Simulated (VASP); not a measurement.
# K2CdSe2O6 (R-3m) in VASP: single point with PBEsol

Aim: the single point of K2CdSe2O6 with PBEsol.

Program: VASP 6.6.1. These are calculated values, not measurements. Logs are shortened: lines on timing, memory, paths and dates and some standing lists are left out, and cuts for length are marked.

## 1. The cell of the first run

The structure is trigonal, space group R-3m (No. 166). Conventional cell: a = 5.698 Å, b = 5.698 Å, c = 18.949 Å, α = 90.00°, β = 90.00°, γ = 120.00°. K (site symmetry 3m) has 9 O at 2.80 to 3.04 Å and 4 Se at 3.40 to 3.74 Å and 3 K at 3.48 Å and 1 Cd at 3.72 Å within 3.8 Å. Within 3.1 Å of Cd (site symmetry -3m) lie 6 O at 2.31 Å. Within 2.3 Å of Se (site symmetry 3m) lie 3 O at 1.71 Å. Within 2.4 Å of O (site symmetry m) lie 1 Se at 1.71 Å and 1 Cd at 2.31 Å.

## 2. Single point, PBEsol

The input, INCAR:

```
SYSTEM = K2CdSe2O6
ALGO = Normal
EDIFF = 1E-7
ENCUT = 520
GGA = PS
ISIF = 2
ISMEAR = 0
LASPH = .True.
LCHARG = .False.
LREAL = .False.
LUSENCCL = .False.
LWAVE = .False.
NBANDS = 50
NELM = 100
PREC = Accurate
SIGMA = 0.01
```

The input, KPOINTS:

```
k-points
0
Gamma
  4 4 4
  0 0 0
```

The input, POSCAR:

```
K2CdSe2O6
1.0
    2.8487500000      1.6447265794      6.3162000000
   -2.8487500000      1.6447265794      6.3162000000
    0.0000000000     -3.2894531587      6.3162000000
K Cd Se O
2 1 2 6
Direct
    0.8035439591      0.8035439591      0.8035439591
    0.1964560409      0.1964560409      0.1964560409
    0.0000000000      0.0000000000      0.0000000000
    0.6242440047      0.6242440047      0.6242440047
    0.3757559953      0.3757559953      0.3757559953
    0.7430904527      0.2720907695      0.7430904527
    0.7430904527      0.7430904527      0.2720907695
    0.2720907695      0.7430904527      0.7430904527
    0.2569095473      0.7279092305      0.2569095473
    0.7279092305      0.2569095473      0.2569095473
    0.2569095473      0.2569095473      0.7279092305
```

Potentials or basis: VASP PAW PBE potentials, release 64 (K_sv, Cd, Se, O).

The run is started by

```bash
$ cat potpaw_PBE.64/K_sv/POTCAR potpaw_PBE.64/Cd/POTCAR potpaw_PBE.64/Se/POTCAR potpaw_PBE.64/O/POTCAR > POTCAR
$ mpirun -np 1 vasp_std > vasp.out
```

OUTCAR:

```text
SYSTEM = K2CdSe2O6
   EDIFF = 1E-7
   ENCUT = 520
   GGA = PS
   ISIF = 2
   ISMEAR = 0
   LASPH = .True.
   LREAL = .False.
   NELM = 100
   PREC = Accurate

 ion  position               nearest neighbor table
   1  0.804  0.804  0.804-   7 2.80   6 2.80   8 2.80   2 3.48   2 3.48   2 3.48   3 3.72
   2  0.196  0.196  0.196-  11 2.80  10 2.80   9 2.80   1 3.48   1 3.48   1 3.48   3 3.72
   3  0.000  0.000  0.000-   6 2.31   8 2.31   9 2.31  10 2.31   7 2.31  11 2.31   1 3.72   2 3.72

   4  0.624  0.624  0.624-   6 1.71   8 1.71   7 1.71
   5  0.376  0.376  0.376-   9 1.71  10 1.71  11 1.71
   6  0.743  0.272  0.743-   4 1.71   3 2.31   1 2.80
   7  0.743  0.743  0.272-   4 1.71   3 2.31   1 2.80
   8  0.272  0.743  0.743-   4 1.71   3 2.31   1 2.80
   9  0.257  0.728  0.257-   5 1.71   3 2.31   2 2.80
  10  0.728  0.257  0.257-   5 1.71   3 2.31   2 2.80
  11  0.257  0.257  0.728-   5 1.71   3 2.31   2 2.80

  LATTYP: Found a trigonal (rhomboedric) cell.
 ALAT       =     7.1214383746
 COS(alpha) =     0.6799607595

  Lattice vectors:

 A1 = (   2.8487500000,   1.6447265794,   6.3162000000)
 A2 = (  -2.8487500000,   1.6447265794,   6.3162000000)
 A3 = (   0.0000000000,  -3.2894531587,   6.3162000000)

Analysis of symmetry for initial positions (statically):
=====================================================================
 Subroutine PRICEL returns:
 Original cell was already a primitive cell.

 Routine SETGRP: Setting up the symmetry group for a
 trigonal (rhombohedral) supercell.

 Subroutine GETGRP returns: Found 12 space group operations
 (whereof 12 operations were pure point group operations)
 out of a pool of 12 trial point group operations.

The static configuration has the point symmetry D_3d.

Analysis of symmetry for dynamics (positions and initial velocities):
=====================================================================
 Subroutine PRICEL returns:
 Original cell was already a primitive cell.

 Routine SETGRP: Setting up the symmetry group for a
 trigonal (rhombohedral) supercell.

 Subroutine GETGRP returns: Found 12 space group operations
 (whereof 12 operations were pure point group operations)
 out of a pool of 12 trial point group operations.

The dynamic configuration has the point symmetry D_3d.
[... 110 lines left out ...]
   NFREE  =      0    steps in history (QN), initial steepest desc. (CG)
   ISIF   =      2    stress and relaxation
   ISYM   =      2    0-nonsym 1-usesym 2-fastsym
   POTIM  = 0.5000    time-step for ionic-motion
   TEBEG  =    0.0;   TEEND  =   0.0 temperature during run
   PSTRESS=    0.0 pullay stress
   NELECT =      78.0000    total number of electrons
   NUPDOWN=      -1.0000    fix difference up-down
   EMIN   =  10.00;   EMAX   =-10.00  energy-range for DOS
   EFERMI =   0.00;   METHOD = LEGACY
   ISMEAR =     0;   SIGMA  =   0.01  broadening in eV -4-tet -1-fermi 0-gaus
   EFERMI_NEDOS =   21; number of points for ismear=-14 and -15
   IALGO  =     38    algorithm
   IMIX   =      4    mixing-type and parameters
     AMIX     =   0.40;   BMIX     =  1.00
     AMIX_MAG =   1.60;   BMIX_MAG =  1.00
  volume/ion in A,a.u.               =      16.14       108.93
  Fermi-wavevector in a.u.,A,eV,Ry     =   1.244480  2.351726 21.071762  1.548731
  Thomas-Fermi vector in A             =   2.378745
   LORBIT       =      0    0 simple, 1 ext, 2 COOP (PROOUT), +10 PAW based schemes
   GGA     = PS    functional components
   LHFCALC =     F    Hartree Fock is set to
   AEXX    =    0.0000 exact exchange contribution
   IVDW    =     0    specifies the selected vdW correction
   LEPSILON=     F    determine dielectric tensor
   LRPA    =     F    only Hartree local field effects (RPA)
 non-spin polarized calculation
 Gauss-broadening in eV      SIGMA  =   0.01
  energy-cutoff  :      520.00
  volume of cell :      177.56
 maximum number of plane-waves:      4842
 NGX is ok and might be reduce to    54
   NGX = 27   NGY = 27   NGZ = 27

 number of electron      78.0000015 magnetization

 Free energy of the ion-electron system (eV)
  ---------------------------------------------------
  ext. energy  EPLUGINS =         0.00000000
  ---------------------------------------------------
  free energy    TOTEN  =       -56.80060652 eV

  energy without entropy =      -56.80060652  energy(sigma->0) =      -56.80060652

 E-fermi :   0.6168     XC(G=0):  -9.6696

 val. band max:        0.4987042840   @ k =   0.5000   0.0000   0.0000
 cond. band min:       4.3164778856   @ k =   0.0000   0.0000   0.0000
 fundamental gap:      3.8177736016
 Fermi energy:         0.6167955490

 k-point     1 :       0.0000    0.0000    0.0000
  band No.  band energies     occupation
      1     -27.1852      2.00000
      2     -27.1001      2.00000
      3     -19.4330      2.00000
      4     -19.2383      2.00000
      5     -16.6098      2.00000
      6     -16.6098      2.00000
[... 678 lines left out ...]
     49       9.3889      0.00000
     50       9.5428      0.00000

------------------------ aborting loop because EDIFF is reached ----------------------------------------

  FORCE on cell =-STRESS in cart. coord.  units (eV):
  Direction    XX          YY          ZZ          XY          YZ          ZX
  --------------------------------------------------------------------------------------
  -------------------------------------------------------------------------------------
  Total        0.8395759      0.8395759      0.4053314      0.0000000      0.0000000      0.0000000
  in kB        7.5755708      7.5755708      3.6573431      0.0000000      0.0000000      0.0000000
  external PRESSURE =       6.2694949 kB  Pullay stress =       0.0000000 kB

 VOLUME and BASIS-vectors are now :
 -----------------------------------------------------------------------------
  energy-cutoff  :      520.00
  volume of cell :      177.56
      direct lattice vectors                 reciprocal lattice vectors
     2.848750000  1.644726579  6.316200000     0.175515577  0.101333966  0.052774347
    -2.848750000  1.644726579  6.316200000    -0.175515577  0.101333966  0.052774347
     0.000000000 -3.289453159  6.316200000     0.000000000 -0.202667931  0.052774347

 POSITION                                       TOTAL-FORCE (eV/Angst)
 -----------------------------------------------------------------------------------
      0.00000      0.00000     15.22603        -0.000000      0.000000      0.004237
      0.00000      0.00000      3.72257        -0.000000     -0.000000     -0.004237
      0.00000      0.00000      0.00000        -0.000000     -0.000000     -0.000000
      0.00000      0.00000     11.82855        -0.000000      0.000000      0.319502
      0.00000      0.00000      7.12005        -0.000000     -0.000000     -0.319502
      1.34176     -0.77467     11.10560         0.159881     -0.092307     -0.127661
      0.00000      1.54933     11.10560        -0.000000      0.184614     -0.127661
     -1.34176     -0.77467     11.10560        -0.159881     -0.092307     -0.127661
     -1.34176      0.77467      7.84300        -0.159881      0.092307      0.127661
      1.34176      0.77467      7.84300         0.159881      0.092307      0.127661
      0.00000     -1.54933      7.84300        -0.000000     -0.184614      0.127661
 -----------------------------------------------------------------------------------
    total drift:                               -0.000000      0.000000     -0.000000

  FREE ENERGIE OF THE ION-ELECTRON SYSTEM (eV)
  ---------------------------------------------------
  free  energy   TOTEN  =       -56.8006065158 eV

  energy  without entropy=      -56.8006065158  energy(sigma->0) =      -56.80060652
```

stdout:

```text
Offloading initialized ...    1 GPUs detected
 POSCAR found type information on POSCAR K CdSeO
 POSCAR found :  4 types and      11 ions
 scaLAPACK will be used selectively (only on CPU)
 -----------------------------------------------------------------------------
|                                                                             |
|                                                                             |
|     You enforced a specific xc type in the INCAR file but a different       |
|     I HOPE YOU KNOW WHAT YOU ARE DOING!                                     |
|                                                                             |
 -----------------------------------------------------------------------------

 LDA part: xc-table for (Slater+PW92), standard interpolation
 POSCAR, INCAR and KPOINTS ok, starting setup
 FFT: planning ... GRIDC
 FFT: planning ... GRID_SOFT
 FFT: planning ... GRID
 WAVECAR not read
 entering main loop
```

It took 93 s on 1 × NVIDIA H100 80GB with 1 thread of AMD EPYC 7R13 (Zen 3), shared host; peak memory 1.5 GiB.

What came out:

- Free energy: -56.8006 eV
- Pressure: 0.6 GPa
- Largest force: 0.320 eV/Å
- Band gap on the k mesh: 3.82 eV (least direct gap 4.04 eV)

Forces in eV/Å, atoms in the order of the input:
```
K    0.000  0.000  0.004
K    0.000  0.000 -0.004
Cd   0.000  0.000  0.000
Se   0.000  0.000  0.320
Se   0.000  0.000 -0.320
O    0.160 -0.092 -0.128
O    0.000  0.185 -0.128
O   -0.160 -0.092 -0.128
O   -0.160  0.092  0.128
O    0.160  0.092  0.128
O    0.000 -0.185  0.128
```

Caveat: the PAW data sets were made with another functional, which shifts forces and pressure a little.
